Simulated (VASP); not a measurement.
# NiS (P6_3/mmc) in VASP: further runs

Runs on NiS. Level: PBEsol. Tasks: relaxation of cell and atoms, relaxation of shape and atoms at fixed volume.

Program: VASP 6.6.1. These are calculated values, not measurements. Logs are shortened: lines on timing, memory, paths and dates and some standing lists are left out, and cuts for length are marked.

### Step 1. The cell of the first run

It takes space group P6_3/mmc (No. 194, hexagonal). Conventional cell: a = 3.407 Å, b = 3.407 Å, c = 5.060 Å, α = 90.00°, β = 90.00°, γ = 120.00°. Within 3.1 Å of Ni (site symmetry -3m) lie 6 S at 2.34 Å and 2 Ni at 2.53 Å. S (site symmetry -6m2) has 6 Ni at 2.34 Å and 12 S at 3.20 to 3.41 Å within 3.5 Å.

### Step 2. Relaxation of cell and atoms, PBEsol

Input file INCAR:

```
SYSTEM = NiS
PREC = Accurate
ENCUT = 600
EDIFF = 1E-6
ISMEAR = 0
SIGMA = 0.1
LREAL = .False.
LASPH = .True.
NELM = 60
ALGO = Normal
ISIF = 3
LWAVE = .False.
LCHARG = .False.
GGA = PS
IBRION = 2
NSW = 100
EDIFFG = -0.005
```

Input file KPOINTS:

```
regular mesh
0
Gamma
  12 12 8
  0 0 0
```

Input file POSCAR:

```
NiS
1.0
    3.4069804643      0.0000000000      0.0000000000
   -1.7034902321      2.9505316323      0.0000000000
    0.0000000000      0.0000000000      5.0601525341
Ni S
2 2
Direct
    0.0000000000      0.0000000000      0.0000000000
    0.0000000000      0.0000000000      0.5000000000
    0.3333333333      0.6666666667      0.2500000000
    0.6666666667      0.3333333333      0.7500000000
```

Potentials or basis: VASP PAW PBE potentials, release 64 (Ni, S).

Started as:

```bash
cat potpaw_PBE.64/Ni/POTCAR potpaw_PBE.64/S/POTCAR > POTCAR
mpirun -np 1 vasp_std > vasp.out
```

OUTCAR:

```text
SYSTEM = NiS
   PREC = Accurate
   ENCUT = 600
   EDIFF = 1E-6
   ISMEAR = 0
   LREAL = .False.
   LASPH = .True.
   NELM = 60
   ISIF = 3
   GGA = PS
   IBRION = 2
   NSW = 100
   EDIFFG = -0.005

 ion  position               nearest neighbor table
   1  0.000  0.000  0.000-   3 2.34   4 2.34   3 2.34   4 2.34   4 2.34   3 2.34   2 2.53   2 2.53

   2  0.000  0.000  0.500-   3 2.34   4 2.34   3 2.34   4 2.34   4 2.34   3 2.34   1 2.53   1 2.53

   3  0.333  0.667  0.250-   1 2.34   2 2.34   1 2.34   2 2.34   1 2.34   2 2.34
   4  0.667  0.333  0.750-   1 2.34   2 2.34   1 2.34   2 2.34   1 2.34   2 2.34

  LATTYP: Found a hexagonal cell.
 ALAT       =     3.4069804643
 C/A-ratio  =     1.4852308627

  Lattice vectors:

 A1 = (   3.4069804643,   0.0000000000,   0.0000000000)
 A2 = (  -1.7034902321,   2.9505316323,   0.0000000000)
 A3 = (   0.0000000000,   0.0000000000,   5.0601525341)

Analysis of symmetry for initial positions (statically):
=====================================================================
 Subroutine PRICEL returns:
 Original cell was already a primitive cell.

 Routine SETGRP: Setting up the symmetry group for a
 hexagonal supercell.

 Subroutine GETGRP returns: Found 24 space group operations
 (whereof 12 operations were pure point group operations)
 out of a pool of 24 trial point group operations.

The static configuration has the point symmetry D_3d.
 The point group associated with its full space group is D_6h.

Analysis of symmetry for dynamics (positions and initial velocities):
=====================================================================
 Subroutine PRICEL returns:
 Original cell was already a primitive cell.

 Routine SETGRP: Setting up the symmetry group for a
 hexagonal supercell.

 Subroutine GETGRP returns: Found 24 space group operations
 (whereof 12 operations were pure point group operations)
 out of a pool of 24 trial point group operations.

The dynamic configuration has the point symmetry D_3d.
 The point group associated with its full space group is D_6h.

 Subroutine INISYM returns: Found 24 space group operations
 (whereof 12 operations are pure point group operations),
 and found     1 'primitive' translations

----------------------------------------------------------------------------------------

                                     Primitive cell

  volume of cell :      50.8667

  direct lattice vectors                    reciprocal lattice vectors
     3.406980464  0.000000000  0.000000000     0.293515038  0.169460986  0.000000000
    -1.703490232  2.950531632  0.000000000     0.000000000  0.338921972  0.000000000
     0.000000000  0.000000000  5.060152534     0.000000000  0.000000000  0.197622501

  length of vectors
     3.406980464  3.406980464  5.060152534     0.338921972  0.338921972  0.197622501

  position of ions in fractional coordinates (direct lattice)
     0.000000000  0.000000000  0.000000000
     0.000000000  0.000000000  0.500000000
     0.333333333  0.666666667  0.250000000
     0.666666667  0.333333333  0.750000000

  ion indices of the primitive-cell ions
   primitive index   ion index
                 1           1
                 2           2
                 3           3
                 4           4

----------------------------------------------------------------------------------------

 KPOINTS: regular mesh

Automatic generation of k-mesh.
 Grid dimensions read from file:
 generate k-points for:   12   12    8

 Generating k-lattice:

  Cartesian coordinates                     Fractional coordinates (reciprocal lattice)
     0.024459586  0.014121749  0.000000000     0.083333333  0.000000000  0.000000000
     0.000000000  0.028243498  0.000000000     0.000000000  0.083333333  0.000000000
     0.000000000  0.000000000  0.024702813     0.000000000  0.000000000  0.125000000

  Length of vectors
     0.028243498  0.028243498  0.024702813

  Shift w.r.t. Gamma in fractional coordinates (k-lattice)
     0.000000000  0.000000000  0.000000000

 Subroutine IBZKPT returns following result:
 ===========================================

 Found     95 irreducible k-points:

 Following reciprocal coordinates:
            Coordinates               Weight
  0.000000  0.000000  0.000000      1.000000
  0.083333  0.000000  0.000000      6.000000
  0.166667  0.000000  0.000000      6.000000
  0.250000  0.000000  0.000000      6.000000
  0.333333  0.000000  0.000000      6.000000
  0.416667  0.000000  0.000000      6.000000
[... 16 lines left out ...]
  0.250000  0.000000  0.125000     12.000000
  0.333333  0.000000  0.125000     12.000000
 [... further k-points ...]
   k-points           NKPTS =     95   k-points in BZ     NKDIM =     95   number of bands    NBANDS=     20
   number of dos      NEDOS =    301   number of ions     NIONS =      4
   total plane-waves  NPLWV =  31360
   dimension x,y,z NGX =    28 NGY =   28 NGZ =   40
   dimension x,y,z NGXF=    56 NGYF=   56 NGZF=   80
   ions per type =               2   2
   NGX,Y,Z   is equivalent  to a cutoff of  13.66, 13.66, 13.14 a.u.
   NGXF,Y,Z  is equivalent  to a cutoff of  27.33, 27.33, 26.28 a.u.
 SYSTEM =  NiS
   PREC   = accura    normal or accurate (medium, high low for compatibility)
   ISTART =      0    job   : 0-new  1-cont  2-samecut
   ICHARG =      2    charge: 1-file 2-atom 10-const
   ISPIN  =      1    spin polarized calculation?
   LNONCOLLINEAR =      F non collinear calculations
   LSORBIT =      F    spin-orbit coupling
   LASPH  =      T    aspherical Exc in radial PAW
   ENCUT  =  600.0 eV  44.10 Ry    6.64 a.u.   6.80  6.80 10.11*2*pi/ulx,y,z
   NELM   =     60;   NELMIN=  2; NELMDL= -5     # of ELM steps
   EDIFF  = 0.1E-05   stopping-criterion for ELM
   LREAL  =      F    real-space projection
   EDIFFG = -.5E-02   stopping-criterion for IOM
   NSW    =    100    number of steps for IOM
   IBRION =      2    ionic relax: 0-MD 1-quasi-New 2-CG
   NFREE  =      1    steps in history (QN), initial steepest desc. (CG)
   ISIF   =      3    stress and relaxation
   ISYM   =      2    0-nonsym 1-usesym 2-fastsym
   POTIM  = 0.5000    time-step for ionic-motion
   TEBEG  =    0.0;   TEEND  =   0.0 temperature during run
   PSTRESS=    0.0 pullay stress
   NELECT =      32.0000    total number of electrons
   NUPDOWN=      -1.0000    fix difference up-down
   EMIN   =  10.00;   EMAX   =-10.00  energy-range for DOS
   EFERMI =   0.00;   METHOD = LEGACY
   ISMEAR =     0;   SIGMA  =   0.10  broadening in eV -4-tet -1-fermi 0-gaus
   EFERMI_NEDOS =   21; number of points for ismear=-14 and -15
   IALGO  =     38    algorithm
   IMIX   =      4    mixing-type and parameters
     AMIX     =   0.40;   BMIX     =  1.00
     AMIX_MAG =   1.60;   BMIX_MAG =  1.00
  volume/ion in A,a.u.               =      12.72        85.82
  Fermi-wavevector in a.u.,A,eV,Ry     =   1.402750  2.650813 26.772291  1.967708
  Thomas-Fermi vector in A             =   2.525481
   LORBIT       =      0    0 simple, 1 ext, 2 COOP (PROOUT), +10 PAW based schemes
   GGA     = PS    functional components
   LHFCALC =     F    Hartree Fock is set to
   AEXX    =    0.0000 exact exchange contribution
   IVDW    =     0    specifies the selected vdW correction
   LEPSILON=     F    determine dielectric tensor
   LRPA    =     F    only Hartree local field effects (RPA)
 conjugate gradient relaxation of ions
 non-spin polarized calculation
 Gauss-broadening in eV      SIGMA  =   0.10
  energy-cutoff  :      600.00
  volume of cell :       50.87
 maximum number of plane-waves:      1720
 NGX is ok and might be reduce to    28
   NGX = 13   NGY = 13   NGZ = 21

--------------------------------------- Ionic step        1  -------------------------------------------

 number of electron      32.0000001 magnetization

 Free energy of the ion-electron system (eV)
  ---------------------------------------------------
  ext. energy  EPLUGINS =         0.00000000
  ---------------------------------------------------
  free energy    TOTEN  =       -22.55679199 eV

  energy without entropy =      -22.54346332  energy(sigma->0) =      -22.55012765

------------------------ aborting loop because EDIFF is reached ----------------------------------------

  FORCE on cell =-STRESS in cart. coord.  units (eV):
  Direction    XX          YY          ZZ          XY          YZ          ZX
  --------------------------------------------------------------------------------------
  -------------------------------------------------------------------------------------
  Total        0.1032947      0.1032947      0.2541290      0.0000000      0.0000000     -0.0000000
  in kB        3.2535335      3.2535335      8.0044456      0.0000000      0.0000000     -0.0000000
  external PRESSURE =       4.8371708 kB  Pullay stress =       0.0000000 kB
[... 289 lines left out ...]
  energy  without entropy=      -22.5438193534  energy(sigma->0) =      -22.55049359

--------------------------------------- Ionic step        9  -------------------------------------------

 number of electron      32.0000004 magnetization

 Free energy of the ion-electron system (eV)
  ---------------------------------------------------
  ext. energy  EPLUGINS =         0.00000000
  ---------------------------------------------------
  free energy    TOTEN  =       -22.55718630 eV

  energy without entropy =      -22.54385055  energy(sigma->0) =      -22.55051843

 E-fermi :   9.3496     XC(G=0): -12.2443

 val. band max:        9.3254646139   @ k =   0.5000   0.0000   0.3750
 cond. band min:       9.3499118416   @ k =   0.2500   0.2500   0.0000
 fundamental gap:      0.0244472277
 Fermi energy:         9.3495558743

 k-point     1 :       0.0000    0.0000    0.0000
  band No.  band energies     occupation
      1      -6.9149      2.00000
      2      -4.1562      2.00000
      3       1.2198      2.00000
      4       4.0947      2.00000
      5       4.0947      2.00000
      6       5.8202      2.00000
[... 12 lines left out ...]
     19      12.6302      0.00000
[... 513 lines left out ...]
      4       2.8893      2.00000
      5       3.8506      2.00000
      6       4.2654      2.00000
[... 12 lines left out ...]
     19      13.7290      0.00000
     20      14.2109      0.00000

 [... further k-points ...]

------------------------ aborting loop because EDIFF is reached ----------------------------------------

  FORCE on cell =-STRESS in cart. coord.  units (eV):
  Direction    XX          YY          ZZ          XY          YZ          ZX
  --------------------------------------------------------------------------------------
  -------------------------------------------------------------------------------------
  Total        0.0013425      0.0013425      0.0005354      0.0000000      0.0000000      0.0000000
  in kB        0.0421545      0.0421545      0.0168134      0.0000000      0.0000000      0.0000000
  external PRESSURE =       0.0337074 kB  Pullay stress =       0.0000000 kB
[... 19 lines left out ...]
  FREE ENERGIE OF THE ION-ELECTRON SYSTEM (eV)
  ---------------------------------------------------
  free  energy   TOTEN  =       -22.5571863038 eV

  energy  without entropy=      -22.5438505505  energy(sigma->0) =      -22.55051843

 reached required accuracy - stopping structural energy minimisation
```

Run time: 8.2 min. Hardware: 1 thread of Intel Xeon Platinum 8259CL at 2.50GHz (Skylake/Cascade Lake), shared host; peak memory 0.25 GiB.

What came out:

```yaml
Free_energy: -22.5572 eV
Relaxed_volume: 12.76 Å³/atom
Relaxed_cell: a = 3.406 Å, b = 3.406 Å, c = 5.078 Å, α = 90.00°, β = 90.00°, γ = 120.00°
Space_group_after_relaxing_to_0.1_Å: P6_3/mmc (No. 194)
Energy_gained_by_relaxing: 0.1 meV/atom
Ionic_steps: 9
Pressure_after_relaxing: 0.0 GPa
Band_gap_on_the_k_mesh: zero (bands 16 and 17 overlap by 0.84 eV)
```

The path:
```tsv
step	energy change (eV)	largest force (eV/Å)	pressure (GPa)	volume (Å³)
1	0.0000	0.0000	0.48	50.87
2	-0.0002	0.0000	-0.43	51.15
3	-0.0003	0.0000	0.07	51.03
4	-0.0003	0.0000	-0.14	51.06
5	-0.0003	0.0000	-0.22	51.05
6	-0.0003	0.0000	-0.18	51.04
7	-0.0003	0.0000	-0.11	51.04
8	-0.0004	0.0000	-0.06	51.03
9	-0.0004	0.0000	0.00	51.02
```

Final structure:
```
CELL_PARAMETERS angstrom
3.40617 0.00000 0.00000
-1.70308 2.94983 0.00000
0.00000 0.00000 5.07812
ATOMIC_POSITIONS crystal
Ni 0.00000 0.00000 0.00000
Ni 0.00000 0.00000 0.50000
S 0.33333 0.66667 0.25000
S 0.66667 0.33333 0.75000
```

Caveat: the PAW data sets were made with another functional, which shifts forces and pressure a little; the run has no spin polarisation.

### Step 3. Relaxation of shape and atoms at fixed volume, PBEsol (13.12 Å³/atom)

This run uses another cell than the first one, of 13.12 Å³/atom.

Input file INCAR:

```
  ALGO = Normal
  EDIFF = 1E-6
  EDIFFG = -0.01
  ENCUT = 600
  GGA = PS
  IBRION = 2
  ISIF = 4
  ISMEAR = 0
  LASPH = T
  LCHARG = F
  LREAL = F
  LWAVE = F
  NELM = 60
  NSW = 50
  PREC = Accurate
  SIGMA = 0.1
```

Input file KPOINTS:

```
k-points
0
Gamma
  12 12 8
```

Input file POSCAR:

```
NiS
1.0
    3.4391601872      0.0000000000      0.0000000000
   -1.7195800936      2.9784000899      0.0000000000
    0.0000000000      0.0000000000      5.1238000669
Ni S
2 2
Direct
    0.0000000000      0.0000000000      0.0000000000
    0.0000000000      0.0000000000      0.5000000000
    0.3333333333      0.6666666667      0.2500000000
    0.6666666667      0.3333333333      0.7500000000
```

Potentials or basis: VASP PAW PBE potentials, release 64 (Ni, S).

Started as:

```bash
cat potpaw_PBE.64/Ni/POTCAR potpaw_PBE.64/S/POTCAR > POTCAR
mpirun -np 1 vasp_std > vasp.out
```

Wall time 2.2 min (1 thread of Intel Xeon Platinum 8259CL at 2.50GHz (Skylake/Cascade Lake), shared host); peak memory 0.25 GiB.

Results (log left out):

```yaml
Free_energy: -22.5378 eV
Pressure_after_relaxing: -4.2 GPa
Band_gap_on_the_k_mesh: zero (bands 16 and 17 overlap by 0.81 eV)
```

Stress tensor (GPa, compression positive):
```
-4.25  0.00  0.00
 0.00 -4.25  0.00
 0.00  0.00 -4.15
```

Final structure:
```
CELL_PARAMETERS angstrom
3.43916 0.00000 0.00000
-1.71958 2.97840 0.00000
0.00000 0.00000 5.12380
ATOMIC_POSITIONS crystal
Ni 0.00000 0.00000 0.00000
Ni 0.00000 0.00000 0.50000
S 0.33333 0.66667 0.25000
S 0.66667 0.33333 0.75000
```

Levels at points of the mesh, in eV from the Fermi level:
```
           k point  band 12  band 13  band 14  band 15  band 16  band 17  band 18  band 19  band 20
(0.00, 0.00, 0.00)    -1.69    -1.42    -1.42    -0.62    -0.22     1.57     1.57     3.31     4.55
(0.50, 0.00, 0.00)    -1.83    -1.73    -1.40    -1.28    -0.77     0.74     1.71     4.59     4.72
(0.00, 0.00, 0.50)    -2.14    -1.57    -1.57     0.61     0.61     0.61     0.61     5.26     5.26
(0.50, 0.00, 0.50)    -1.71    -1.59    -1.59    -0.36    -0.36     0.45     0.45     3.72     3.72
```

Caveat: the PAW data sets were made with another functional, which shifts forces and pressure a little; the run has no spin polarisation. Spin polarisation is off, so any magnetic state and its effect on volume and gap are missing.

### Step 4. Relaxation of shape and atoms at fixed volume, PBEsol (13.50 Å³/atom)

This run uses another cell than the first one, of 13.50 Å³/atom.

Input file INCAR:

```
PREC = Accurate
ENCUT = 600
EDIFF = 1E-6
ISMEAR = 0
SIGMA = 0.1
LREAL = False
LASPH = True
NELM = 80
ALGO = Normal
ISIF = 4
LWAVE = False
LCHARG = False
GGA = PS
IBRION = 2
NSW = 50
EDIFFG = -0.01
```

Input file KPOINTS:

```
Automatic mesh
0
Gamma
  12 12 8
```

Input file POSCAR:

```
NiS
1.0
    3.4722310640      0.0000000000      0.0000000000
   -1.7361155320      3.0070403092      0.0000000000
    0.0000000000      0.0000000000      5.1730703977
Ni S
2 2
Direct
    0.0000000000      0.0000000000      0.0000000000
    0.0000000000      0.0000000000      0.5000000000
    0.3333333333      0.6666666667      0.2500000000
    0.6666666667      0.3333333333      0.7500000000
```

Started as:

```bash
cat potpaw_PBE.64/Ni/POTCAR potpaw_PBE.64/S/POTCAR > POTCAR
mpirun -np 1 vasp_std > vasp.out
```

Wall time 2.4 min (1 thread of Intel Xeon Platinum 8259CL at 2.50GHz (Skylake/Cascade Lake), shared host); peak memory 0.25 GiB.

It converged, with:

```yaml
Free_energy: -22.4796 eV
Pressure_after_relaxing: -7.9 GPa
Band_gap_on_the_k_mesh: zero (bands 16 and 17 overlap by 0.78 eV)
```

Stress tensor (GPa, compression positive):
```
-7.98  0.00  0.00
 0.00 -7.98  0.00
 0.00  0.00 -7.86
```

Final structure:
```yaml
crystal:
  lattice:
    - [3.47223, 0.00000, 0.00000]
    - [-1.73612, 3.00704, 0.00000]
    - [0.00000, 0.00000, 5.17307]
  atoms:
    - { symbol: Ni, position: [0.00000, 0.00000, 0.00000] }
    - { symbol: Ni, position: [0.00000, 0.00000, 0.50000] }
    - { symbol: S, position: [0.33333, 0.66667, 0.25000] }
    - { symbol: S, position: [0.66667, 0.33333, 0.75000] }
```

Levels at points of the mesh, in eV from the Fermi level:
```tsv
k point	band 14	band 15	band 16	band 17	band 18	band 19
(0.00, 0.00, 0.00)	-1.34	-0.61	-0.20	1.52	1.52	3.34
(0.50, 0.00, 0.00)	-1.32	-1.20	-0.76	0.73	1.65	4.59
(0.00, 0.00, 0.50)	-1.51	0.60	0.60	0.60	0.60	5.17
(0.50, 0.00, 0.50)	-1.50	-0.32	-0.32	0.42	0.42	3.70
```

Caveat: the PAW data sets were made with another functional, which shifts forces and pressure a little; the run has no spin polarisation. Spin polarisation is off, so any magnetic state and its effect on volume and gap are missing.

### Step 5. Overview

```csv
task,cell,gap on the mesh (eV),pressure (GPa)
relaxation of cell and atoms,"relaxed from a = 3.407, b = 3.407, c = 5.060 Å, angles 90.0, 90.0, 120.0°, 4 atoms",none,0.0
relaxation of shape and atoms at fixed volume,"relaxed from a = 3.439, b = 3.439, c = 5.124 Å, angles 90.0, 90.0, 120.0°, 4 atoms",none,-4.2
relaxation of shape and atoms at fixed volume,"relaxed from a = 3.472, b = 3.472, c = 5.173 Å, angles 90.0, 90.0, 120.0°, 4 atoms",none,-7.9
```

Alike in all rows: level PBEsol; potentials or basis VASP PAW PBE potentials, release 64 (Ni, S); no spin polarisation; k mesh 12 × 12 × 8; cutoff (eV) 600; smearing gaussian 0.1 eV.

Caveats: the PAW data sets were made with another functional, which shifts forces and pressure a little; the run has no spin polarisation.

Total energies depend on the potentials used, so only differences within one code and one set of settings carry meaning.

The gap in the log of VASP goes by the Fermi energy; the results here count the filled bands.